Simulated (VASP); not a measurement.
Wanted: the native input for a VASP 6.6.1 run.

```
Task                   : single point
Functional             : PBEsol
Potentials or basis    : VASP PAW PBE potentials, release 64 (Sr_sv, C)
Cutoff                 : 520 eV
k mesh                 : 6 × 6 × 6
Occupations            : gaussian, width 0.01 eV
Spin                   : no spin polarisation
Dipole correction      : no
Further INCAR settings : ALGO = Normal; EDIFF = 1e-07; NBANDS = 16
```

The structure of SrC2 lies in POSCAR:

```
SrC2
1.0
   -2.0363692863      2.0363692863      3.3488259464
    2.0363692863     -2.0363692863      3.3488259464
    2.0363692863      2.0363692863     -3.3488259464
Sr C
1 2
Direct
    0.0000000000      0.0000000000      0.0000000000
    0.4120000000      0.4120000000      0.0000000000
    0.5880000000      0.5880000000      0.0000000000
```

These files were run (other wordings do the same):

INCAR

```
SYSTEM = SrC2
PREC = Accurate ; ENCUT = 520
EDIFF = 1E-7 ; ISMEAR = 0
SIGMA = 0.01 ; LREAL = .FALSE.
LASPH = .TRUE. ; NELM = 80
ALGO = Normal ; ISIF = 2
LWAVE = .FALSE. ; LCHARG = .FALSE.
GGA = PS ; NBANDS = 16
```

KPOINTS

```
regular mesh
0
G
  6 6 6
  0 0 0
```

Potentials or basis: VASP PAW PBE potentials, release 64 (Sr_sv, C).

The run is started by

```sh
$ cat potpaw_PBE.64/Sr_sv/POTCAR potpaw_PBE.64/C/POTCAR > POTCAR
$ mpirun -np 1 vasp_std > vasp.out
```

It gave:

The pressure is 8.5 GPa, the largest force is 8.150 eV/Å and the band gap on the k mesh is 1.77 eV, indirect (least direct gap 2.52 eV).

Caveat: the PAW data sets were made with another functional, which shifts forces and pressure a little.

Run time: 42 s on 1 thread of Intel(R) Xeon(R) Platinum 8375C CPU @ 2.90GHz (Ice Lake) (shared host), peak memory 0.2 GiB.
